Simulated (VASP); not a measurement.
Write an ASE script for VASP 6.6.1 that does the following.

| Property | Result |
| --- | --- |
| Task | single point |
| Functional | PBEsol |
| Potentials or basis | VASP PAW PBE potentials, release 64 (Ir, Sr_sv, Ge_d) |
| Cutoff | 520 eV |
| k mesh | 9 × 9 × 9 |
| Occupations | gaussian, width 0.1 eV |
| Spin | no spin polarisation |
| Further INCAR settings | ALGO = Normal; EDIFF = 1.00e-06; NBANDS = 36 |

The structure of SrGe2Ir2 lies in SrGe2Ir2.cif:

```cif
data_SrGe2Ir2
_cell_length_a 6.16492304
_cell_length_b 6.16492304
_cell_length_c 6.16492304
_cell_angle_alpha 140.12641079
_cell_angle_beta 140.12641079
_cell_angle_gamma 57.66141213
_space_group_name_H-M_alt 'P1'
_space_group_name_Hall 'P 1'
_space_group_IT_number 1
loop_
_space_group_symop_operation_xyz
'x,y,z'
loop_
_atom_site_label
_atom_site_type_symbol
_atom_site_symmetry_multiplicity
_atom_site_Wyckoff_symbol
_atom_site_fract_x
_atom_site_fract_y
_atom_site_fract_z
_atom_site_occupancy
Ir1 Ir 1 a 0.7500000000 0.2500000000 0.5000000000 1
Ir2 Ir 1 a 0.2500000000 0.7500000000 0.5000000000 1
Sr1 Sr 1 a 0.0000000000 0.0000000000 0.0000000000 1
Ge1 Ge 1 a 0.6312902400 0.6312902400 0.0000000000 1
Ge2 Ge 1 a 0.3687097600 0.3687097600 0.0000000000 1
```

The cell comes from a database or a generator and needn't be the stable form of this composition.

These files were run (other wordings do the same):

run.py

```python
from ase.calculators.vasp import Vasp
from ase.dft.bandgap import bandgap
from ase.io import read

atoms = read('SrGe2Ir2.cif')
calc = Vasp(
    directory='calc',
    xc='pbesol',
    pp='PBE',
    setups='recommended',
    prec='Accurate',
    encut=520,
    ediff=1e-06,
    ismear=0,
    sigma=0.1,
    lreal=False,
    lasph=True,
    nelm=60,
    algo='Normal',
    isif=2,
    lwave=False,
    lcharg=False,
    kpts=[9, 9, 9],
    gamma=True,
    nbands=36,
)
atoms.calc = calc

print('energy (eV):', atoms.get_potential_energy())
print('free energy (eV):', atoms.get_potential_energy(force_consistent=True))
print('forces (eV/A):')
print(atoms.get_forces())
print('stress (eV/A^3, Voigt):', atoms.get_stress())
print('Fermi level (eV):', calc.get_fermi_level())
gap, top, bottom = bandgap(calc)
print('band gap (eV):', gap, 'from (spin, k, band)', top, 'to', bottom)
```

Potentials or basis: VASP PAW PBE potentials, release 64 (Ir, Sr_sv, Ge_d).

Launch:

```sh
$ python run.py
```

Results of the run:

```yaml
Pressure: -2.2 GPa
Largest_force: 0.122 eV/Å
Band_gap_on_the_k_mesh: none (metal or under the smearing width)
```

Caveat: the PAW data sets were made with another functional, which shifts forces and pressure a little.

It took 5.2 min on 1 thread of Intel(R) Xeon(R) 6975P-C (Granite Rapids), on a shared host, peak memory 0.48 GiB.
